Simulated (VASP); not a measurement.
# MoPt (P-6m2) in VASP: further runs

MoPt is run at these levels: r2SCAN; tasks: single point.

Program: VASP 6.6.1. These are calculated values, not measurements. Logs are shortened: lines on timing, memory, paths and dates and some standing lists are left out, and cuts for length are marked.

### Step 1. The cell of the first run

Symmetry: P-6m2, No. 187, hexagonal system. Conventional cell: a = 2.821 Å, b = 2.821 Å, c = 4.527 Å, α = 90.00°, β = 90.00°, γ = 120.00°. Within 3.7 Å of Mo (site symmetry -6m2) lie 6 Pt at 2.79 Å and 6 Mo at 2.82 Å. Within 3.7 Å of Pt (site symmetry -6m2) lie 6 Mo at 2.79 Å and 6 Pt at 2.82 Å.

### Step 2. Single point, r2SCAN

Contents of POSCAR:

```
MoPt
1.0
    2.8214747274      0.0000000000      0.0000000000
   -1.4107373637      2.4434687900      0.0000000000
    0.0000000000      0.0000000000      4.5270880000
Mo Pt
1 1
Direct
    0.6666666667      0.3333333333      0.0000000000
    0.3333333333      0.6666666667      0.5000000000
```

Contents of INCAR.step1:

```
ALGO = Normal ; EDIFF = 1E-4
ENCUT = 520 ; GGA = PE
ISMEAR = 0 ; LASPH = True
LCHARG = False ; LREAL = False
LWAVE = True ; NBANDS = 19
NELM = 100 ; PREC = Accurate
SIGMA = 0.15
```

Contents of INCAR.step2:

```
ALGO = Normal ; EDIFF = 1E-6
ENCUT = 520 ; ISIF = 2
ISMEAR = 0 ; ISTART = 1
LASPH = True ; LCHARG = True
LELF = True ; LMIXTAU = True
LREAL = False ; LVHAR = True
LWAVE = False ; METAGGA = R2SCAN
NBANDS = 19 ; NELM = 100
PREC = Accurate ; SIGMA = 0.15
```

Contents of KPOINTS:

```
k-points
0
Gamma
  21 21 10
```

Potentials or basis: VASP PAW PBE potentials, release 64 (Mo_sv, Pt).

Run with:

```console
$ cat potpaw_PBE.64/Mo_sv/POTCAR potpaw_PBE.64/Pt/POTCAR > POTCAR
$ cp INCAR.step1 INCAR
$ mpirun -np 1 vasp_std > vasp.out
$ cp INCAR.step2 INCAR
$ mpirun -np 1 vasp_std > vasp.out
```

OUTCAR:

```text
EDIFF = 1E-6
   ENCUT = 520
   ISIF = 2
   ISMEAR = 0
   ISTART = 1
   LASPH = True
   LREAL = False
   METAGGA = R2SCAN
   NELM = 100
   PREC = Accurate

 ion  position               nearest neighbor table
   1  0.667  0.333  0.000-   2 2.79   2 2.79   2 2.79   2 2.79   2 2.79   2 2.79
   2  0.333  0.667  0.500-   1 2.79   1 2.79   1 2.79   1 2.79   1 2.79   1 2.79

  LATTYP: Found a hexagonal cell.
 ALAT       =     2.8214747274
 C/A-ratio  =     1.6045112707

  Lattice vectors:

 A1 = (   2.8214747274,   0.0000000000,   0.0000000000)
 A2 = (  -1.4107373637,   2.4434687900,   0.0000000000)
 A3 = (   0.0000000000,   0.0000000000,   4.5270880000)

Analysis of symmetry for initial positions (statically):
=====================================================================
 Subroutine PRICEL returns:
 Original cell was already a primitive cell.

 Routine SETGRP: Setting up the symmetry group for a
 hexagonal supercell.

 Subroutine GETGRP returns: Found 12 space group operations
 (whereof 12 operations were pure point group operations)
 out of a pool of 24 trial point group operations.

The static configuration has the point symmetry D_3h.

Analysis of symmetry for dynamics (positions and initial velocities):
=====================================================================
 Subroutine PRICEL returns:
 Original cell was already a primitive cell.

 Routine SETGRP: Setting up the symmetry group for a
 hexagonal supercell.

 Subroutine GETGRP returns: Found 12 space group operations
 (whereof 12 operations were pure point group operations)
 out of a pool of 24 trial point group operations.

The dynamic configuration has the point symmetry D_3h.

 Subroutine INISYM returns: Found 12 space group operations
 (whereof 12 operations are pure point group operations),
 and found     1 'primitive' translations

----------------------------------------------------------------------------------------

                                     Primitive cell

  volume of cell :      31.2106

  direct lattice vectors                    reciprocal lattice vectors
     2.821474727  0.000000000  0.000000000     0.354424582  0.204627128  0.000000000
    -1.410737364  2.443468790  0.000000000     0.000000000  0.409254255  0.000000000
     0.000000000  0.000000000  4.527088000     0.000000000  0.000000000  0.220892547

  length of vectors
     2.821474727  2.821474727  4.527088000     0.409254255  0.409254255  0.220892547

  position of ions in fractional coordinates (direct lattice)
     0.666666667  0.333333333  0.000000000
     0.333333333  0.666666667  0.500000000

  ion indices of the primitive-cell ions
   primitive index   ion index
                 1           1
                 2           2

----------------------------------------------------------------------------------------

 KPOINTS: k-points

Automatic generation of k-mesh.
 Grid dimensions read from file:
 generate k-points for:   21   21   10

 Generating k-lattice:

  Cartesian coordinates                     Fractional coordinates (reciprocal lattice)
     0.016877361  0.009744149  0.000000000     0.047619048 -0.000000000  0.000000000
     0.000000000  0.019488298  0.000000000     0.000000000  0.047619048  0.000000000
     0.000000000  0.000000000  0.022089255     0.000000000  0.000000000  0.100000000

  Length of vectors
     0.019488298  0.019488298  0.022089255

  Shift w.r.t. Gamma in fractional coordinates (k-lattice)
     0.000000000  0.000000000  0.000000000

 Subroutine IBZKPT returns following result:
 ===========================================

 Found    288 irreducible k-points:

 Following reciprocal coordinates:
            Coordinates               Weight
  0.000000  0.000000  0.000000      1.000000
  0.047619 -0.000000  0.000000      6.000000
  0.095238 -0.000000  0.000000      6.000000
  0.142857 -0.000000  0.000000      6.000000
  0.190476 -0.000000  0.000000      6.000000
  0.238095 -0.000000  0.000000      6.000000
[... 16 lines left out ...]
  0.142857  0.095238  0.000000     12.000000
  0.190476  0.095238  0.000000     12.000000
 [... further k-points ...]
   k-points           NKPTS =    288   k-points in BZ     NKDIM =    288   number of bands    NBANDS=     19
   number of dos      NEDOS =    301   number of ions     NIONS =      2
   total plane-waves  NPLWV =  20736
   dimension x,y,z NGX =    24 NGY =   24 NGZ =   36
   dimension x,y,z NGXF=    48 NGYF=   48 NGZF=   72
   ions per type =               1   1
   NGX,Y,Z   is equivalent  to a cutoff of  14.14, 14.14, 13.22 a.u.
   NGXF,Y,Z  is equivalent  to a cutoff of  28.28, 28.28, 26.44 a.u.
 SYSTEM =  unknown system
   PREC   = accura    normal or accurate (medium, high low for compatibility)
   ISTART =      1    job   : 0-new  1-cont  2-samecut
   ICHARG =      0    charge: 1-file 2-atom 10-const
   ISPIN  =      1    spin polarized calculation?
   LNONCOLLINEAR =      F non collinear calculations
   LSORBIT =      F    spin-orbit coupling
   LASPH  =      T    aspherical Exc in radial PAW
   ENCUT  =  520.0 eV  38.22 Ry    6.18 a.u.   5.25  5.25  8.42*2*pi/ulx,y,z
   NELM   =    100;   NELMIN=  2; NELMDL=  0     # of ELM steps
   EDIFF  = 0.1E-05   stopping-criterion for ELM
   LREAL  =      F    real-space projection
   EDIFFG = 0.1E-04   stopping-criterion for IOM
   NSW    =      0    number of steps for IOM
   IBRION =     -1    ionic relax: 0-MD 1-quasi-New 2-CG
   NFREE  =      0    steps in history (QN), initial steepest desc. (CG)
   ISIF   =      2    stress and relaxation
   ISYM   =      2    0-nonsym 1-usesym 2-fastsym
   POTIM  = 0.5000    time-step for ionic-motion
   TEBEG  =    0.0;   TEEND  =   0.0 temperature during run
   PSTRESS=    0.0 pullay stress
   NELECT =      24.0000    total number of electrons
   NUPDOWN=      -1.0000    fix difference up-down
   EMIN   =  10.00;   EMAX   =-10.00  energy-range for DOS
   EFERMI =   0.00;   METHOD = LEGACY
   ISMEAR =     0;   SIGMA  =   0.15  broadening in eV -4-tet -1-fermi 0-gaus
   EFERMI_NEDOS =   21; number of points for ismear=-14 and -15
   IALGO  =     38    algorithm
   IMIX   =      4    mixing-type and parameters
     AMIX     =   0.40;   BMIX     =  1.00
     AMIX_MAG =   1.60;   BMIX_MAG =  1.00
  volume/ion in A,a.u.               =      15.61       105.31
  Fermi-wavevector in a.u.,A,eV,Ry     =   1.499839  2.834285 30.606533  2.249517
  Thomas-Fermi vector in A             =   2.611417
   LORBIT       =      0    0 simple, 1 ext, 2 COOP (PROOUT), +10 PAW based schemes
   METAGGA = R2SCAN    functional components
   LHFCALC =     F    Hartree Fock is set to
   AEXX    =    0.0000 exact exchange contribution
   IVDW    =     0    specifies the selected vdW correction
   LEPSILON=     F    determine dielectric tensor
   LRPA    =     F    only Hartree local field effects (RPA)
 non-spin polarized calculation
 Gauss-broadening in eV      SIGMA  =   0.15
  energy-cutoff  :      520.00
  volume of cell :       31.21
 maximum number of plane-waves:       860
 NGX is ok and might be reduce to    24
   NGX = 11   NGY = 11   NGZ = 17

 number of electron      24.0000004 magnetization

 Free energy of the ion-electron system (eV)
  ---------------------------------------------------
  ext. energy  EPLUGINS =         0.00000000
  ---------------------------------------------------
  free energy    TOTEN  =       -77.88707010 eV

  energy without entropy =      -77.86953400  energy(sigma->0) =      -77.87830205

 E-fermi :  11.7246     XC(G=0): -14.5550

 val. band max:       11.7245640087   @ k =   0.1429  -0.0000   0.1000
 cond. band min:      11.7254063532   @ k =   0.0952   0.0476   0.2000
 fundamental gap:      0.0008423444
 Fermi energy:        11.7246268936

 k-point     1 :       0.0000    0.0000    0.0000
  band No.  band energies     occupation
      1     -51.3864      2.00000
      2     -24.8491      2.00000
      3     -24.0742      2.00000
      4     -24.0742      2.00000
      5       2.1201      2.00000
      6       5.0843      2.00000
[... 11 lines left out ...]
     18      25.8559      0.00000
     19      28.0958      0.00000

 k-point     2 :       0.0476   -0.0000    0.0000
  band No.  band energies     occupation
      1     -51.3827      2.00000
      2     -24.8457      2.00000
      3     -24.0998      2.00000
      4     -24.0800      2.00000
      5       2.2046      2.00000
      6       5.1447      2.00000
[... 11 lines left out ...]
     18      26.0216      0.00000
     19      28.2040      0.00000

 k-point     3 :       0.0952   -0.0000    0.0000
  band No.  band energies     occupation
      1     -51.3719      2.00000
      2     -24.8358      2.00000
      3     -24.1736      2.00000
      4     -24.0966      2.00000
      5       2.4531      2.00000
      6       5.3147      2.00000
[... 11 lines left out ...]
     18      26.4707      0.00000
     19      28.5012      0.00000

 k-point     4 :       0.1429   -0.0000    0.0000
  band No.  band energies     occupation
      1     -51.3550      2.00000
      2     -24.8203      2.00000
      3     -24.2883      2.00000
      4     -24.1225      2.00000
      5       2.8496      2.00000
      6       5.5579      2.00000
[... 11 lines left out ...]
     18      26.9476      0.00000
     19      28.8437      0.00000

 k-point     5 :       0.1905   -0.0000    0.0000
  band No.  band energies     occupation
      1     -51.3333      2.00000
      2     -24.8004      2.00000
      3     -24.4323      2.00000
      4     -24.1554      2.00000
      5       3.3622      2.00000
      6       5.8014      2.00000
[... 11 lines left out ...]
     18      26.5054      0.00000
     19      28.6194      0.00000

 k-point     6 :       0.2381   -0.0000    0.0000
  band No.  band energies     occupation
      1     -51.3087      2.00000
      2     -24.7779      2.00000
      3     -24.5920      2.00000
      4     -24.1922      2.00000
      5       3.9309      2.00000
      6       5.9378      2.00000
[... 11 lines left out ...]
     18      25.0445      0.00000
     19      27.8326      0.00000

 k-point     7 :       0.2857    0.0000    0.0000
  band No.  band energies     occupation
      1     -51.2835      2.00000
      2     -24.7548      2.00000
      3     -24.7527      2.00000
      4     -24.2296      2.00000
      5       4.4483      2.00000
      6       5.9459      2.00000
[... 11 lines left out ...]
     18      23.3397      0.00000
     19      26.8458      0.00000

 k-point     8 :       0.3333   -0.0000    0.0000
  band No.  band energies     occupation
      1     -51.2599      2.00000
      2     -24.9004      2.00000
      3     -24.7331      2.00000
      4     -24.2642      2.00000
      5       4.7700      2.00000
      6       5.9535      2.00000
[... 256 lines left out ...]
 k-point    20 :       0.4286    0.0476    0.0000
  band No.  band energies     occupation
      1     -51.2198      2.00000
      2     -25.1316      2.00000
      3     -24.6964      2.00000
      4     -24.3366      2.00000
      5       4.8839      2.00000
      6       5.7821      2.00000
[... 11 lines left out ...]
     18      22.3607      0.00000
     19      23.4974      0.00000

 k-point    21 :       0.4762    0.0476    0.0000
  band No.  band energies     occupation
      1     -51.2161      2.00000
      2     -25.1540      2.00000
      3     -24.6930      2.00000
      4     -24.3423      2.00000
      5       4.8664      2.00000
      6       5.7269      2.00000
[... 11 lines left out ...]
     18      22.5661      0.00000
     19      23.2860      0.00000

 k-point    22 :       0.0952    0.0952    0.0000
  band No.  band energies     occupation
      1     -51.3453      2.00000
      2     -24.8115      2.00000
      3     -24.3458      2.00000
      4     -24.1441      2.00000
      5       3.0822      2.00000
      6       5.6995      2.00000
[... 11 lines left out ...]
     18      27.1285      0.00000
     19      28.6315      0.00000

 k-point    23 :       0.1429    0.0952    0.0000
  band No.  band energies     occupation
      1     -51.3246      2.00000
      2     -24.7924      2.00000
      3     -24.4752      2.00000
      4     -24.1831      2.00000
      5       3.5882      2.00000
      6       5.9486      2.00000
[... 11 lines left out ...]
     18      26.5415      0.00000
     19      27.5234      0.00000

 k-point    24 :       0.1905    0.0952    0.0000
  band No.  band energies     occupation
      1     -51.3011      2.00000
      2     -24.7709      2.00000
      3     -24.6186      2.00000
      4     -24.2273      2.00000
      5       4.1605      2.00000
      6       6.1076      2.00000
[... 11 lines left out ...]
     18      24.9675      0.00000
     19      26.6622      0.00000

 [... further k-points ...]
[... 5 lines left out ...]
  --------------------------------------------------------------------------------------
  -------------------------------------------------------------------------------------
  Total       -1.2659425     -1.2659425     -0.7557262      0.0000000      0.0000000      0.0000000
  in kB      -64.9864294    -64.9864294    -38.7947674      0.0000000      0.0000000      0.0000000
  external PRESSURE =     -56.2558754 kB  Pullay stress =       0.0000000 kB

 VOLUME and BASIS-vectors are now :
 -----------------------------------------------------------------------------
  energy-cutoff  :      520.00
  volume of cell :       31.21
      direct lattice vectors                 reciprocal lattice vectors
     2.821474727  0.000000000  0.000000000     0.354424582  0.204627128  0.000000000
    -1.410737364  2.443468790  0.000000000     0.000000000  0.409254255  0.000000000
     0.000000000  0.000000000  4.527088000     0.000000000  0.000000000  0.220892547

 POSITION                                       TOTAL-FORCE (eV/Angst)
 -----------------------------------------------------------------------------------
      1.41074      0.81449      0.00000         0.000000      0.000000      0.000000
     -0.00000      1.62898      2.26354        -0.000000      0.000000      0.000000
 -----------------------------------------------------------------------------------
    total drift:                               -0.000000      0.000000      0.000000

  FREE ENERGIE OF THE ION-ELECTRON SYSTEM (eV)
  ---------------------------------------------------
  free  energy   TOTEN  =       -77.8870700968 eV

  energy  without entropy=      -77.8695339972  energy(sigma->0) =      -77.87830205
```

Wall time 3.2 min (1 thread of Intel Xeon 6975P-C (Granite Rapids), shared host); peak memory 0.31 GiB.

What came out:

- Free energy: -77.8871 eV
- Pressure: -5.6 GPa
- Band gap on the k mesh: zero (band 12 reaches 12.64 eV, above the bottom of band 13 at 10.64 eV)

Caveat: the PAW data sets were made with another functional, which shifts forces and pressure a little; spin-orbit coupling is left out, which moves the levels of the heavy elements.

### Step 3. Single point, r2SCAN

POSCAR is that of step 2.

Contents of INCAR.step1:

```
PREC = Accurate ; ENCUT = 520
ISMEAR = 0 ; SIGMA = 0.15
LREAL = F ; LASPH = T
NELM = 100 ; NBANDS = 19
GGA = PE ; ALGO = Normal
EDIFF = 1E-4 ; LWAVE = T
LCHARG = F
```

Contents of INCAR.step2:

```
PREC = Accurate ; ENCUT = 520
EDIFF = 1E-6 ; ISMEAR = 0
SIGMA = 0.15 ; LREAL = F
LASPH = T ; NELM = 100
ALGO = Normal ; ISIF = 2
LWAVE = F ; LCHARG = F
METAGGA = R2SCAN ; LMIXTAU = T
NBANDS = 19 ; ISTART = 1
```

Contents of KPOINTS:

```
Automatic mesh
0
Gamma
  21 21 12
```

Potentials or basis: VASP PAW PBE potentials, release 64 (Mo_sv, Pt).

Run with:

```console
$ cat potpaw_PBE.64/Mo_sv/POTCAR potpaw_PBE.64/Pt/POTCAR > POTCAR
$ cp INCAR.step1 INCAR
$ mpirun -np 1 vasp_std > vasp.out
$ cp INCAR.step2 INCAR
$ mpirun -np 1 vasp_std > vasp.out
```

It took 3.7 min on 1 thread of Intel Xeon 6975P-C (Granite Rapids), shared host; peak memory 0.33 GiB.

Results (log left out):

```yaml
Free_energy: -77.8879 eV
Pressure: -5.6 GPa
Band_gap_on_the_k_mesh: zero (band 12 reaches 12.62 eV, above the bottom of band 13 at 10.64 eV)
```

Stress tensor (GPa, compression positive):
```
-6.48  0.00  0.00
 0.00 -6.48  0.00
 0.00  0.00 -3.90
```

Levels at points of the mesh, in eV from the Fermi level:
```csv
k point,band 8,band 9,band 10,band 11,band 12,band 13,band 14,band 15,band 16,band 17
"(0.00, 0.00, 0.00)",-3.94,-2.59,-2.53,-2.53,-0.69,-0.69,0.28,2.26,2.26,8.81
"(0.00, 0.00, 0.50)",-4.07,-4.07,-2.81,-2.81,-2.12,0.08,0.08,2.17,2.17,13.46
```

Caveat: the PAW data sets were made with another functional, which shifts forces and pressure a little; spin-orbit coupling is left out, which moves the levels of the heavy elements.
